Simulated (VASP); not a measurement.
# TlNi2S2: how cutoff and mesh change the relaxed cell

Aim: test the relaxed volume of TlNi2S2 against cutoff and mesh. The starting structure is a measured crystal structure from the Crystallography Open Database. The first relaxation on each setting starts from this cell expanded by 3 % in volume.

Main program and level: VASP 6.6.1; Kohn-Sham DFT with plane waves and PAW; PBEsol.

## Step 1: The structure

Symmetry: I4/mmm, No. 139, tetragonal system. The conventional cell has a = 3.792 Å, b = 3.792 Å, c = 12.770 Å, α = 90.00°, β = 90.00°, γ = 90.00°. Tl has 8 S at 3.22 Å nearest. Nearest to Ni lie 4 S at 2.36 Å. Nearest to S lie 4 Ni at 2.36 Å and 4 Tl at 3.22 Å. Farther neighbours and most contacts between anions are not listed.

## Step 2: Reference relaxation

This run starts from the cell of an earlier relaxation, which isn't shown; the restart sets up the plane waves anew.

Contents of INCAR:

```
SYSTEM = TlNi2S2
PREC = Accurate
ENCUT = 450
EDIFF = 1E-06
NELM = 100
ISMEAR = 1
SIGMA = 0.15
LREAL = .FALSE.
ALGO = Normal
GGA = PS
NBANDS = 31
ISPIN = 2
MAGMOM = 0 1 -1 0 0
LASPH = .TRUE.
LMAXMIX = 4
LORBIT = 11
LWAVE = .FALSE.
LCHARG = .FALSE.
KPAR = 8
IBRION = 2
NSW = 50
ISIF = 3
EDIFFG = -0.006
```

Contents of POSCAR:

```
TlNi2S2
1.0
    0.0000000000     -3.7228743269      0.0000000000
   -3.7228743269      0.0000000000      0.0000000000
    1.8614371635     -1.8614371635     -6.2421966338
Tl Ni S
1 2 2
Direct
    0.0000000000      0.0000000000      0.0000000000
    0.2500000000      0.2500000000      0.5000000000
    0.7500000000      0.7500000000      0.5000000000
    0.6534188903      0.3465811097      0.6931622194
    0.3465811097      0.6534188903      0.3068377806
```

Contents of KPOINTS:

```
Automatic mesh
0
Gamma
8 8 8
0 0 0
```

Potentials, in the order of the species: Tl_d, Ni and S (PBE family, release 64).

Started as:

```bash
$ mpirun -np 8 vasp_std
```

The log of the run:

```text
[banner, memory and clock lines left out]
running    8 mpi-ranks, on    1 nodes
 distrk:  each k-point on    1 cores,    8 groups
 distr:  one band on    1 cores,    1 groups

 POSCAR found type information on POSCAR TlNiS
 POSCAR found :  3 types and       5 ions
|                                                                             |
|           W    W    AA    RRRRR   N    N  II  N    N   GGGG   !!!           |
|           W    W   A  A   R    R  NN   N  II  NN   N  G    G  !!!           |
|           W    W  A    A  R    R  N N  N  II  N N  N  G       !!!           |
|           W WW W  AAAAAA  RRRRR   N  N N  II  N  N N  G  GGG   !            |
|           WW  WW  A    A  R   R   N   NN  II  N   NN  G    G                |
|           W    W  A    A  R    R  N    N  II  N    N   GGGG   !!!           |
|                                                                             |
|     For optimal performance we recommend to set                             |
|       NCORE = 2 up to number-of-cores-per-socket                            |
|     NCORE specifies how many cores store one orbital (NPAR=cpu/NCORE).      |
|     This setting can greatly improve the performance of VASP for DFT.       |
|     The default, NCORE=1 might be grossly inefficient on modern             |
|     multi-core architectures or massively parallel machines. Do your        |
|     Unfortunately you need to use the default for GW and RPA                |
|     calculations (for HF NCORE is supported but not extensively tested      |
|     yet).                                                                   |
|                                                                             |

|                                                                             |
|               ----> ADVICE to this user running VASP <----                  |
|                                                                             |
|     You enforced a specific xc type in the INCAR file but a different       |
|     [... a line on the potential file left out ...]
|     I HOPE YOU KNOW WHAT YOU ARE DOING!                                     |
|                                                                             |

 LDA part: xc-table for (Slater+PW92), standard interpolation
 POSCAR, INCAR and KPOINTS ok, starting setup
 FFT: planning ... GRIDC
 FFT: planning ... GRID_SOFT
 FFT: planning ... GRID
 WAVECAR not read
 entering main loop
       N       E                     dE             d eps       ncg     rms          rms(c)
DAV:   1     0.314106697522E+03    0.31411E+03   -0.18728E+04  7316   0.139E+03
DAV:   2    -0.950726932249E+00   -0.31506E+03   -0.29902E+03  7575   0.335E+02
DAV:   3    -0.268806243341E+02   -0.25930E+02   -0.25212E+02  8681   0.106E+02
DAV:   4    -0.277782304682E+02   -0.89761E+00   -0.89365E+00  8411   0.193E+01
DAV:   5    -0.278107493744E+02   -0.32519E-01   -0.32504E-01  9295   0.387E+00    0.210E+01
DAV:   6    -0.312417270075E+02   -0.34310E+01   -0.46236E+01  8852   0.946E+01    0.255E+01
DAV:   7    -0.255215856269E+02    0.57201E+01   -0.16468E+01  8502   0.756E+01    0.748E+00
DAV:   8    -0.256365832158E+02   -0.11500E+00   -0.28011E+00 10895   0.168E+01    0.375E+00
DAV:   9    -0.255409915228E+02    0.95592E-01   -0.43121E-01  9448   0.820E+00    0.103E+00
DAV:  10    -0.255394652118E+02    0.15263E-02   -0.29288E-02 10655   0.125E+00    0.670E-01
DAV:  11    -0.255392920800E+02    0.17313E-03   -0.37024E-03 10480   0.528E-01    0.367E-01
DAV:  12    -0.255389625030E+02    0.32958E-03   -0.16864E-03 10297   0.608E-01    0.858E-02
DAV:  13    -0.255390028442E+02   -0.40341E-04   -0.35297E-04  8403   0.127E-01    0.484E-02
DAV:  14    -0.255390061295E+02   -0.32853E-05   -0.13405E-05 10697   0.321E-02    0.280E-02
DAV:  15    -0.255390044844E+02    0.16451E-05   -0.66830E-06  8538   0.355E-02    0.998E-03
DAV:  16    -0.255390046793E+02   -0.19482E-06   -0.16872E-06  5205   0.144E-02
   1 F= -.25539005E+02 E0= -.25538447E+02  d E =-.255390E+02  mag=    -0.0000
 curvature:   0.00 expect dE= 0.000E+00 dE for cont linesearch  0.000E+00
 trial: gam= 0.00000 g(F)=  0.188E-05 g(S)=  0.526E-06 ort = 0.000E+00 (trialstep = 0.100E+01)
 search vector abs. value=  0.241E-05
 reached required accuracy - stopping structural energy minimisation
```

Elapsed: 22 s, on 8 MPI ranks of Intel Xeon 6975P-C (Granite Rapids), shared host; peak memory 3 GiB; 2.8 min of CPU time.

The logs omit lines about the potential files and the build; timing stands in the text.

Parts of OUTCAR (step 2):

```text
ion  position               nearest neighbor table
   1  0.000  0.000  0.000-   4 3.26   5 3.26   5 3.26   4 3.26   4 3.26   5 3.26   5 3.26   4 3.26

  LATTYP: Found a body centered tetragonal cell.
 ALAT       =     3.7228743269
 C/A-ratio  =     3.3534286069

 Subroutine GETGRP returns: Found 16 space group operations
 (whereof 16 operations were pure point group operations)

The static configuration has the point symmetry D_4h.

 Found     59 irreducible k-points:

   k-points           NKPTS =     59   k-points in BZ     NKDIM =     59   number of bands    NBANDS=     31

   dimension x,y,z NGX =    28 NGY =   28 NGZ =   48
   dimension x,y,z NGXF=    56 NGYF=   56 NGZF=   96

   ENCUT  =  450.0 eV  33.07 Ry    5.75 a.u.   6.44  6.44 11.72*2*pi/ulx,y,z

   NELECT =      45.0000    total number of electrons

 k-points in reciprocal lattice and weights: Automatic mesh
   0.00000000  0.00000000  0.00000000       0.002
   0.12500000  0.00000000 -0.00000000       0.016
   0.25000000  0.00000000 -0.00000000       0.016
   0.37500000  0.00000000 -0.00000000       0.016
   0.50000000  0.00000000 -0.00000000       0.008
   0.12500000  0.12500000  0.00000000       0.008
   0.25000000  0.12500000 -0.00000000       0.031
   0.37500000  0.12500000 -0.00000000       0.031
   0.50000000  0.12500000 -0.00000000       0.031
[...]
-0.12500000  0.12500000  0.37500000       0.008
   0.00000000  0.00000000  0.50000000       0.002

 average (electrostatic) potential at core
       1 -81.9548       2 -84.1270       3 -84.1270       4 -85.3815       5 -85.3815

 E-fermi :   7.2056

 spin component 1
 k-point     1 :       0.0000    0.0000    0.0000
  band No.  band energies     occupation
    ...
     17       5.7630      1.00000
     18       5.8344      1.00000
     19       6.1417      1.00000
     20       6.1417      1.00000
     21       6.5635      1.00000
     22       7.8545     -0.00000
     23       7.8545     -0.00000
     24       7.9128     -0.00000
     25       9.1968     -0.00000
     26      11.5628      0.00000
    ...

 k-point     2 :       0.1250    0.0000   -0.0000
  band No.  band energies     occupation
    ...
     17       5.6633      1.00000
     18       5.7443      1.00000
     19       5.8784      1.00000
     20       5.9876      1.00000
     21       6.6992      1.00001
     22       7.7678     -0.00000
     23       7.8823     -0.00000
     24       7.9073     -0.00000
     25       9.4905     -0.00000
     26      11.2154      0.00000
    ...

 k-point     3 :       0.2500    0.0000   -0.0000
  band No.  band energies     occupation
    ...
     17       5.4460      1.00000
     18       5.5009      1.00000
     19       5.5879      1.00000
     20       5.6790      1.00000
     21       6.9465      1.01738
     22       7.5946     -0.00075
     23       7.7520     -0.00000
     24       7.9056     -0.00000
     25       9.7009     -0.00000
     26      10.0902     -0.00000
    ...

 k-point     4 :       0.3750    0.0000   -0.0000
  band No.  band energies     occupation
    ...
     17       5.2003      1.00000
     18       5.2922      1.00000
     19       5.3056      1.00000
     20       5.4521      1.00000
     21       7.1017      0.95716
     22       7.2372      0.32564
     23       7.7066     -0.00001
     24       7.8030     -0.00000
     25       9.1269     -0.00000
     26      10.5370      0.00000
    ...

 k-point     5 :       0.5000    0.0000   -0.0000
  band No.  band energies     occupation
    ...
     17       4.8723      1.00000
     18       5.0589      1.00000
     19       5.2242      1.00000
     20       5.4608      1.00000
     21       6.8429      1.00166
     22       7.5404     -0.00352
     23       7.5582     -0.00219
     24       7.7390     -0.00000
     25       8.8733     -0.00000
     26      11.2528      0.00000
    ...

 k-point     6 :       0.1250    0.1250    0.0000
  band No.  band energies     occupation
    ...
     17       5.5914      1.00000
     18       5.6734      1.00000
     19       5.7225      1.00000
     20       5.8098      1.00000
     21       6.7133      1.00002
     22       7.3472     -0.01836
     23       7.8402     -0.00000
     24       8.1213     -0.00000
     25       9.9595     -0.00000
     26      11.2599      0.00000
    ...

  Total       -0.0022791     -0.0022791     -0.0066466      0.0000000     -0.0000000      0.0000000
  in kB       -0.0422066     -0.0422066     -0.1230886      0.0000000     -0.0000000      0.0000000
  external PRESSURE =      -0.0691673 kB  Pullay stress =       0.0000000 kB

  energy-cutoff  :      450.00
  volume of cell :       86.52
      direct lattice vectors                 reciprocal lattice vectors
     0.000000000 -3.722874327  0.000000000     0.000000000 -0.268609658  0.080100008
    -3.722874327  0.000000000  0.000000000    -0.268609658  0.000000000 -0.080100008
     1.861437163 -1.861437163 -6.242196634     0.000000000  0.000000000 -0.160200016

 POSITION                                       TOTAL-FORCE (eV/Angst)
 -----------------------------------------------------------------------------------
      0.00000      0.00000      0.00000        -0.000000     -0.000000      0.000000
      0.00000     -1.86144     -3.12110         0.000000      0.000000     -0.000000
     -1.86144     -3.72287     -3.12110         0.000000     -0.000000      0.000000
      0.00000     -3.72287     -4.32685        -0.000000      0.000000      0.004417
     -1.86144     -1.86144     -1.91534         0.000000     -0.000000     -0.004417
 -----------------------------------------------------------------------------------
    total drift:                               -0.000000     -0.000000     -0.000000

  FREE ENERGIE OF THE ION-ELECTRON SYSTEM (eV)
  ---------------------------------------------------
  free  energy   TOTEN  =       -25.5390046793 eV

  energy  without entropy=      -25.5373326064  energy(sigma->0) =      -25.53844732

 reached required accuracy - stopping structural energy minimisation

 total charge
# of ion       s       p       d       tot
------------------------------------------
    1        1.262   0.206   9.667  11.135
    2        0.448   0.556   8.473   9.477
    3        0.448   0.556   8.473   9.477
    4        1.335   2.300   0.000   3.635
    5        1.335   2.300   0.000   3.635
--------------------------------------------------
tot          4.827   5.920  26.613  37.361

 magnetization (x)
# of ion       s       p       d       tot
------------------------------------------
    1        0.000   0.000   0.000   0.000
    2        0.000   0.000   0.000   0.000
    3       -0.000  -0.000  -0.000  -0.000
    4        0.000   0.000   0.000   0.000
    5        0.000   0.000   0.000   0.000
--------------------------------------------------
tot          0.000   0.000   0.000   0.000

[... 1 further part left out ...]
```

The moments of the start collapse, so the state is non-magnetic; other starts or orders were not tried. The PAW data sets were made with PBE, which is usual practice but a small mismatch for other functionals. The run keeps the 16 symmetry operations of its start, so it cannot find a distortion of lower symmetry.

The reference relaxation ends at 17.303 Å³ an atom.

## Step 3: Relaxation with a cutoff of 270 eV

Against step 2 the input has ENCUT = 270. This run starts from the cell of an earlier relaxation, which isn't shown; the restart sets up the plane waves anew.

Edit INCAR of step 2 so:

```diff
@@ -2,3 +2,3 @@
 PREC = Accurate
-ENCUT = 450
+ENCUT = 270
 EDIFF = 1E-06
```

Contents of POSCAR:

```
TlNi2S2
1.0
    0.0000000000     -3.7142667045      0.0000000000
   -3.7142667045      0.0000000000      0.0000000000
    1.8571333523     -1.8571333523     -6.2059913243
Tl Ni S
1 2 2
Direct
    0.0000000000      0.0000000000      0.0000000000
    0.2500000000      0.2500000000      0.5000000000
    0.7500000000      0.7500000000      0.5000000000
    0.6526824938      0.3473175062      0.6946350123
    0.3473175062      0.6526824938      0.3053649877
```

KPOINTS is that of step 2.

Started as:

```bash
$ mpirun -np 8 vasp_std
```

The log of the run:

```text
[banner, memory and clock lines left out]
running    8 mpi-ranks, on    1 nodes
[...]
[... a notice as in an earlier step ...]

 [... a notice as in an earlier step ...]

 LDA part: xc-table for (Slater+PW92), standard interpolation
 POSCAR, INCAR and KPOINTS ok, starting setup
[...]
entering main loop
       N       E                     dE             d eps       ncg     rms          rms(c)
DAV:   1     0.229958144415E+03    0.22996E+03   -0.13851E+04  7332   0.916E+02
DAV:   2    -0.104674052407E+02   -0.24043E+03   -0.22794E+03  7820   0.262E+02
DAV:   3    -0.273266625770E+02   -0.16859E+02   -0.16564E+02  8731   0.762E+01
DAV:   4    -0.277578310183E+02   -0.43117E+00   -0.43012E+00  8284   0.130E+01
[...]
DAV:  13    -0.255113374392E+02   -0.34771E-04   -0.29746E-04  8387   0.113E-01    0.421E-02
DAV:  14    -0.255113403318E+02   -0.28926E-05   -0.10407E-05 10183   0.249E-02    0.244E-02
DAV:  15    -0.255113393604E+02    0.97137E-06   -0.46768E-06  8594   0.234E-02
   1 F= -.25511339E+02 E0= -.25510840E+02  d E =-.255113E+02  mag=     0.0000
[... from here on, the cycles between the ionic steps are left out ...]
   2 F= -.25511573E+02 E0= -.25510990E+02  d E =-.233770E-03  mag=     0.0000
   3 F= -.25513152E+02 E0= -.25512608E+02  d E =-.181303E-02  mag=     0.0000
   4 F= -.25513146E+02 E0= -.25512605E+02  d E =-.180669E-02  mag=     0.0000
   5 F= -.25513150E+02 E0= -.25512609E+02  d E =-.181050E-02  mag=     0.0000
   6 F= -.25513646E+02 E0= -.25513122E+02  d E =-.496097E-03  mag=    -0.0000
   7 F= -.25514048E+02 E0= -.25513539E+02  d E =-.897712E-03  mag=     0.0000
   8 F= -.25514059E+02 E0= -.25513549E+02  d E =-.908738E-03  mag=    -0.0000
   9 F= -.25514056E+02 E0= -.25513547E+02  d E =-.905678E-03  mag=     0.0000
[...]
reached required accuracy - stopping structural energy minimisation
```

Wall time 55 s (8 MPI ranks); peak memory 1.9 GiB.

OUTCAR, selected parts (step 3):

```text
  Total        0.0125643      0.0125643     -0.0134296      0.0000000     -0.0000000      0.0000000
  in kB        0.2377382      0.2377382     -0.2541105      0.0000000     -0.0000000      0.0000000
  external PRESSURE =       0.0737886 kB  Pullay stress =       0.0000000 kB

 POSITION                                       TOTAL-FORCE (eV/Angst)
 -----------------------------------------------------------------------------------
      0.00000     -0.00000     -0.00000        -0.000000      0.000000      0.000000
      0.00000     -1.85137     -3.08797         0.000000      0.000000     -0.000000
     -1.85137     -3.70274     -3.08797        -0.000000     -0.000000      0.000000
     -0.00000     -3.70274     -4.29983         0.000000     -0.000000     -0.000103
     -1.85137     -1.85137     -1.87610        -0.000000      0.000000      0.000103
 -----------------------------------------------------------------------------------
    total drift:                                0.000000     -0.000000     -0.000000

  FREE ENERGIE OF THE ION-ELECTRON SYSTEM (eV)
  ---------------------------------------------------
  free  energy   TOTEN  =       -25.5140555388 eV

  energy  without entropy=      -25.5125293104  energy(sigma->0) =      -25.51354680

[... 3 parts as in an earlier step ...]

[... 2 further parts left out ...]
[key lines of the parts left out:]
E-fermi :   7.4525
```

Logs of long relaxations may skip ionic steps without a mark.

With a cutoff of 270 eV the cell ends at 16.935 Å³ an atom, -2.13 % from the reference, and since the restart alone still moved it by -1.1 % it may not have settled.

## Step 4: Relaxation with a 5×5×5 mesh

Against step 2 the input has a 5×5×5 mesh. This run starts from the cell of an earlier relaxation, which isn't shown; the restart sets up the plane waves anew.

Edit INCAR of step 3 so:

```diff
@@ -2,3 +2,3 @@
 PREC = Accurate
-ENCUT = 270
+ENCUT = 450
 EDIFF = 1E-06
```

Contents of POSCAR:

```
TlNi2S2
1.0
    0.0000000000     -3.6905554645      0.0000000000
   -3.6905554645      0.0000000000      0.0000000000
    1.8452777323     -1.8452777323     -6.3407620537
Tl Ni S
1 2 2
Direct
    0.0000000000      0.0000000000      0.0000000000
    0.2500000000      0.2500000000      0.5000000000
    0.7500000000      0.7500000000      0.5000000000
    0.6526408219      0.3473591781      0.6947183562
    0.3473591781      0.6526408219      0.3052816438
```

Contents of KPOINTS:

```
Automatic mesh
0
Gamma
5 5 5
0 0 0
```

Started as:

```bash
$ mpirun -np 8 vasp_std
```

The log of the run:

```text
[... set-up lines as in an earlier step ...]
 entering main loop
       N       E                     dE             d eps       ncg     rms          rms(c)
DAV:   1     0.311738286186E+03    0.31174E+03   -0.18654E+04  2232   0.138E+03
DAV:   2    -0.112866817063E+01   -0.31287E+03   -0.29607E+03  2295   0.334E+02
DAV:   3    -0.269277066410E+02   -0.25799E+02   -0.25092E+02  2652   0.106E+02
DAV:   4    -0.278040459052E+02   -0.87634E+00   -0.87276E+00  2540   0.190E+01
[...]
DAV:  14    -0.255408059325E+02   -0.34543E-05   -0.17529E-05  3205   0.356E-02    0.256E-02
DAV:  15    -0.255408042925E+02    0.16399E-05   -0.65492E-06  2679   0.350E-02    0.945E-03
DAV:  16    -0.255408044677E+02   -0.17520E-06   -0.19462E-06  1571   0.167E-02
   1 F= -.25540804E+02 E0= -.25536411E+02  d E =-.255408E+02  mag=    -0.0000
[...]
reached required accuracy - stopping structural energy minimisation
```

It took 13 s on 8 MPI ranks; peak memory 2.1 GiB.

OUTCAR, selected parts (step 4):

```text
  Total       -0.0292384     -0.0292384     -0.0259655      0.0000000     -0.0000000      0.0000000
  in kB       -0.5424240     -0.5424240     -0.4817067      0.0000000     -0.0000000      0.0000000
  external PRESSURE =      -0.5221849 kB  Pullay stress =       0.0000000 kB

 POSITION                                       TOTAL-FORCE (eV/Angst)
 -----------------------------------------------------------------------------------
      0.00000      0.00000      0.00000         0.000000      0.000000      0.000000
      0.00000     -1.84528     -3.17038         0.000000     -0.000000      0.000000
     -1.84528     -3.69056     -3.17038        -0.000000      0.000000     -0.000000
      0.00000     -3.69056     -4.40504         0.000000     -0.000000     -0.004360
     -1.84528     -1.84528     -1.93572        -0.000000      0.000000      0.004360
 -----------------------------------------------------------------------------------
    total drift:                                0.000000     -0.000000      0.000000

  FREE ENERGIE OF THE ION-ELECTRON SYSTEM (eV)
  ---------------------------------------------------
  free  energy   TOTEN  =       -25.5408044677 eV

  energy  without entropy=      -25.5276242425  energy(sigma->0) =      -25.53641106

[... 2 parts as in an earlier step ...]

[... 3 further parts left out ...]
[key lines of the parts left out:]
E-fermi :   7.2759
```

With a 5×5×5 mesh the cell ends at 17.272 Å³ an atom, -0.18 % from the reference, a by -0.9 % and c by +1.6 %.

(Continued in part 2 of 2.)

[Lines on the potential files, build, host, timing and source positions are cut from VASP's logs without a mark.]

[Logs are printed without paths, hosts, clocks, repeated set-up lines and the standing remarks that a program may print on its own settings, such as how far it seeks lower states.]

[Hosts, paths, dates, database ids (printed as entryN), source tags and the programs' standing remarks are cut or masked in the printed files.]
